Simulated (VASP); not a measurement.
# TaW (Cmmm) in VASP: single point with PBEsol

Aim: the single point of TaW with PBEsol.

Everything below comes from runs of VASP 6.6.1. Logs are shortened: lines on timing, memory, paths and dates and some standing lists are left out, and cuts for length are marked.

## 1. The cell of the first run

The structure is orthorhombic, space group Cmmm (No. 65). Conventional cell: a = 3.217 Å, b = 4.575 Å, c = 4.494 Å, α = 90.00°, β = 90.00°, γ = 90.00°. Ta (site symmetry mmm) has 8 W at 2.76 to 3.21 Å and 6 Ta at 2.80 to 3.22 Å within 3.6 Å. W (site symmetry mmm) has 8 Ta at 2.76 to 3.21 Å and 6 W at 2.80 to 3.22 Å within 3.6 Å.

## 2. Single point, PBEsol

Input file INCAR:

```
ALGO     = Normal         # electronic algorithm
EDIFF    = 1E-6           # SCF threshold, eV
ENCUT    = 500            # plane-wave cutoff, eV
GGA      = PS             # functional
GGA_COMPAT= False        
ISIF     = 2              # what is computed and relaxed
ISMEAR   = -1             # smearing method
LASPH    = True           # aspherical terms in the spheres
LCHARG   = True           # write CHGCAR
LELF     = True           # ELF
LREAL    = False          # projectors in reciprocal space
LVHAR    = True         
LWAVE    = False          # write WAVECAR
NBANDS   = 20             # bands
NELM     = 120            # most SCF steps
PREC     = Accurate       # precision mode
SIGMA    = 0.1            # smearing width, eV
```

Input file KPOINTS:

```
k-points
0
Gamma
  9 9 6
```

Input file POSCAR:

```
TaW
1.0
    1.6085142531     -2.2876085723      0.0000000000
    1.6085142531      2.2876085723      0.0000000000
    0.0000000000      0.0000000000      4.4937489626
Ta W
1 1
Direct
    0.0000000000      0.0000000000      0.0000000000
    0.5000000000      0.5000000000      0.5000000000
```

Potentials or basis: VASP PAW PBE potentials, release 64 (Ta_pv, W_sv).

Command:

```console
cat potpaw_PBE.64/Ta_pv/POTCAR potpaw_PBE.64/W_sv/POTCAR > POTCAR
mpirun -np 1 vasp_std > vasp.out
```

OUTCAR:

```text
EDIFF = 1E-6
   ENCUT = 500
   GGA = PS
   ISIF = 2
   ISMEAR = -1
   LASPH = True
   LREAL = False
   NELM = 120
   PREC = Accurate

 ion  position               nearest neighbor table
   1  0.000  0.000  0.000-   2 2.76   2 2.76   2 2.76   2 2.76   2 3.21   2 3.21   2 3.21   2 3.21

   2  0.500  0.500  0.500-   1 2.76   1 2.76   1 2.76   1 2.76   1 3.21   1 3.21   1 3.21   1 3.21

  LATTYP: Found a base centered orthorhombic cell.
 ALAT       =     3.2170285062
 B/A-ratio  =     1.4221873184
 C/A-ratio  =     1.3968632712

  Lattice vectors:

 A1 = (   1.6085142531,  -2.2876085723,   0.0000000000)
 A2 = (   1.6085142531,   2.2876085723,   0.0000000000)
 A3 = (   0.0000000000,   0.0000000000,   4.4937489626)

Analysis of symmetry for initial positions (statically):
=====================================================================
 Subroutine PRICEL returns:
 Original cell was already a primitive cell.

 Routine SETGRP: Setting up the symmetry group for a
 base centered orthorhombic supercell.

 Subroutine GETGRP returns: Found  8 space group operations
 (whereof  8 operations were pure point group operations)
 out of a pool of  8 trial point group operations.

The static configuration has the point symmetry D_2h.

Analysis of symmetry for dynamics (positions and initial velocities):
=====================================================================
 Subroutine PRICEL returns:
 Original cell was already a primitive cell.

 Routine SETGRP: Setting up the symmetry group for a
 base centered orthorhombic supercell.

 Subroutine GETGRP returns: Found  8 space group operations
 (whereof  8 operations were pure point group operations)
 out of a pool of  8 trial point group operations.

The dynamic configuration has the point symmetry D_2h.

 Subroutine INISYM returns: Found  8 space group operations
 (whereof  8 operations are pure point group operations),
 and found     1 'primitive' translations

----------------------------------------------------------------------------------------

                                     Primitive cell

  volume of cell :      33.0709

  direct lattice vectors                    reciprocal lattice vectors
     1.608514253 -2.287608572  0.000000000     0.310845862 -0.218568861  0.000000000
[... 80 lines left out ...]
   ISPIN  =      1    spin polarized calculation?
   LNONCOLLINEAR =      F non collinear calculations
   LSORBIT =      F    spin-orbit coupling
   LASPH  =      T    aspherical Exc in radial PAW
   ENCUT  =  500.0 eV  36.75 Ry    6.06 a.u.   5.10  5.10  8.19*2*pi/ulx,y,z
   NELM   =    120;   NELMIN=  2; NELMDL= -5     # of ELM steps
   EDIFF  = 0.1E-05   stopping-criterion for ELM
   LREAL  =      F    real-space projection
   EDIFFG = 0.1E-04   stopping-criterion for IOM
   NSW    =      0    number of steps for IOM
   IBRION =     -1    ionic relax: 0-MD 1-quasi-New 2-CG
   NFREE  =      0    steps in history (QN), initial steepest desc. (CG)
   ISIF   =      2    stress and relaxation
   ISYM   =      2    0-nonsym 1-usesym 2-fastsym
   POTIM  = 0.5000    time-step for ionic-motion
   TEBEG  =    0.0;   TEEND  =   0.0 temperature during run
   PSTRESS=    0.0 pullay stress
   NELECT =      25.0000    total number of electrons
   NUPDOWN=      -1.0000    fix difference up-down
   EMIN   =  10.00;   EMAX   =-10.00  energy-range for DOS
   EFERMI =   0.00;   METHOD = LEGACY
   ISMEAR =    -1;   SIGMA  =   0.10  broadening in eV -4-tet -1-fermi 0-gaus
   EFERMI_NEDOS =   21; number of points for ismear=-14 and -15
   IALGO  =     38    algorithm
   IMIX   =      4    mixing-type and parameters
     AMIX     =   0.40;   BMIX     =  1.00
     AMIX_MAG =   1.60;   BMIX_MAG =  1.00
  volume/ion in A,a.u.               =      16.54       111.59
  Fermi-wavevector in a.u.,A,eV,Ry     =   1.491327  2.818200 30.260142  2.224058
  Thomas-Fermi vector in A             =   2.603997
   LORBIT       =      0    0 simple, 1 ext, 2 COOP (PROOUT), +10 PAW based schemes
   GGA     = PS    functional components
   LHFCALC =     F    Hartree Fock is set to
   AEXX    =    0.0000 exact exchange contribution
   IVDW    =     0    specifies the selected vdW correction
   LEPSILON=     F    determine dielectric tensor
   LRPA    =     F    only Hartree local field effects (RPA)
 non-spin polarized calculation
  energy-cutoff  :      500.00
  volume of cell :       33.07
 maximum number of plane-waves:       858
   NGX = 11   NGY = 11   NGZ = 17

 number of electron      24.9999996 magnetization

 Free energy of the ion-electron system (eV)
  ---------------------------------------------------
  ext. energy  EPLUGINS =         0.00000000
  ---------------------------------------------------
  free energy    TOTEN  =       -26.49740459 eV

  energy without entropy =      -26.44428523  energy(sigma->0) =      -26.47084491

 E-fermi :   8.0562     XC(G=0): -13.3450

 val. band max:        8.0420483593   @ k =  -0.4444   0.2222   0.1667
 cond. band min:       8.0667340480   @ k =  -0.4444   0.2222   0.3333
 fundamental gap:      0.0246856888
 Fermi energy:         8.0561896075

 k-point     1 :       0.0000    0.0000    0.0000
  band No.  band energies     occupation
      1     -65.3018      2.00000
      2     -29.6527      2.00000
      3     -29.2227      2.00000
      4     -29.0378      2.00000
      5     -25.3990      2.00000
      6     -25.0053      2.00000
[... 541 lines left out ...]
     19      16.0732      0.00000
     20      18.6453      0.00000

 [... further k-points ...]

------------------------ aborting loop because EDIFF is reached ----------------------------------------

  FORCE on cell =-STRESS in cart. coord.  units (eV):
  Direction    XX          YY          ZZ          XY          YZ          ZX
  --------------------------------------------------------------------------------------
  -------------------------------------------------------------------------------------
  Total        0.0902978      0.0739741      0.1056447      0.0000000      0.0000000      0.0000000
  in kB        4.3746405      3.5838080      5.1181468      0.0000000      0.0000000      0.0000000
  external PRESSURE =       4.3588651 kB  Pullay stress =       0.0000000 kB

 VOLUME and BASIS-vectors are now :
 -----------------------------------------------------------------------------
  energy-cutoff  :      500.00
  volume of cell :       33.07
      direct lattice vectors                 reciprocal lattice vectors
     1.608514253 -2.287608572  0.000000000     0.310845862 -0.218568861  0.000000000
     1.608514253  2.287608572  0.000000000     0.310845862  0.218568861  0.000000000
     0.000000000  0.000000000  4.493748963     0.000000000  0.000000000  0.222531345

 POSITION                                       TOTAL-FORCE (eV/Angst)
 -----------------------------------------------------------------------------------
      0.00000      0.00000      0.00000         0.000000      0.000000      0.000000
      1.60851      0.00000      2.24687        -0.000000     -0.000000      0.000000
 -----------------------------------------------------------------------------------
    total drift:                                0.000000      0.000000      0.000000

  FREE ENERGIE OF THE ION-ELECTRON SYSTEM (eV)
  ---------------------------------------------------
  free  energy   TOTEN  =       -26.4974045929 eV

  energy  without entropy=      -26.4442852270  energy(sigma->0) =      -26.47084491
```

stdout:

```text
POSCAR found type information on POSCAR TaW
 POSCAR found :  2 types and       2 ions
 scaLAPACK will be used
 -----------------------------------------------------------------------------
|                                                                             |
|                                                                             |
|     You enforced a specific xc type in the INCAR file but a different       |
|     I HOPE YOU KNOW WHAT YOU ARE DOING!                                     |
|                                                                             |
 -----------------------------------------------------------------------------

 LDA part: xc-table for (Slater+PW92), standard interpolation
 POSCAR, INCAR and KPOINTS ok, starting setup
 FFT: planning ... GRIDC
 FFT: planning ... GRID_SOFT
 FFT: planning ... GRID
 WAVECAR not read
 entering main loop
```

Wall time 32 s (1 thread of Intel Xeon 8481C, shared host); peak memory 0.19 GiB.

What came out:

| Quantity | Value |
| --- | --- |
| Free energy | -26.4974 eV |
| Pressure | 0.4 GPa |
| Band gap on the k mesh | zero (an odd number of electrons rules out a gap without spin polarisation) |

Caveat: the PAW data sets were made with another functional, which shifts forces and pressure a little; spin-orbit coupling is left out, which moves the levels of the heavy elements.

The gap in the log of VASP goes by the Fermi energy; the results here count the filled bands.